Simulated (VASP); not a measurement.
A run of VASP 6.6.1 is set up as follows.

INCAR

```
SYSTEM = Y4BiO4
  PREC = Accurate
  ENCUT = 520
  EDIFF = 1E-7
  ISMEAR = -1
  SIGMA = 0.05
  LREAL = .FALSE.
  LASPH = .TRUE.
  NELM = 60
  ALGO = Normal
  ISIF = 2
  LWAVE = .FALSE.
  LCHARG = .FALSE.
  LDIPOL = .TRUE.
  IDIPOL = 3
  DIPOL = 0.5 0.5 0.500
  GGA = PE
  NBANDS = 52
```

The input KPOINTS:

```
regular mesh
0
G
  7 7 1
  0 0 0
```

File POSCAR:

```
Y4BiO4
1.0
    3.8712194000      0.0000000000      0.0000000000
    0.0000000000      3.8712194000      0.0000000000
    0.0000000000      0.0000000000     23.9344755692
Y O Bi
4 4 1
Direct
    0.5000000000      0.5000000000      0.3133555184
    0.0000000000      0.0000000000      0.4051965409
    0.0000000000      0.0000000000      0.5948034591
    0.5000000000      0.5000000000      0.6866444816
    0.5000000000      0.0000000000      0.3592760297
    0.0000000000      0.5000000000      0.3592760297
    0.0000000000      0.5000000000      0.6407239703
    0.5000000000      0.0000000000      0.6407239703
    0.5000000000      0.5000000000      0.5000000000
```

Potentials or basis: VASP PAW PBE potentials, release 64 (Y_sv, O, Bi_d).

Command:

```sh
$ cat potpaw_PBE.64/Y_sv/POTCAR potpaw_PBE.64/O/POTCAR potpaw_PBE.64/Bi_d/POTCAR > POTCAR
$ mpirun -np 1 vasp_std > vasp.out
```

Task: What does it give for the band gap on the k mesh?

Result: None (metal or under the smearing width).

Task: Predict the largest force.

Result: 1.117 eV/Å.

Forces in eV/Å, atoms in the order of the input:
```
Y    0.000  0.000  0.717
Y    0.000  0.000  1.117
Y    0.000  0.000 -1.117
Y    0.000  0.000 -0.717
O    0.000  0.000 -0.784
O    0.000  0.000 -0.784
O    0.000  0.000  0.784
O    0.000  0.000  0.784
Bi   0.000  0.000  0.000
```

Caveat: spin-orbit coupling is left out, which moves the levels of the heavy elements; an odd number of electrons without spin polarisation forces a metal; a magnetic or distorted state may lie lower.

The PBE single point behind this (9 atoms in its input) took 6.7 min of wall time on one MPI rank of Intel Xeon Platinum 8259CL (Skylake/Cascade Lake). The host was shared, so the time is rough.
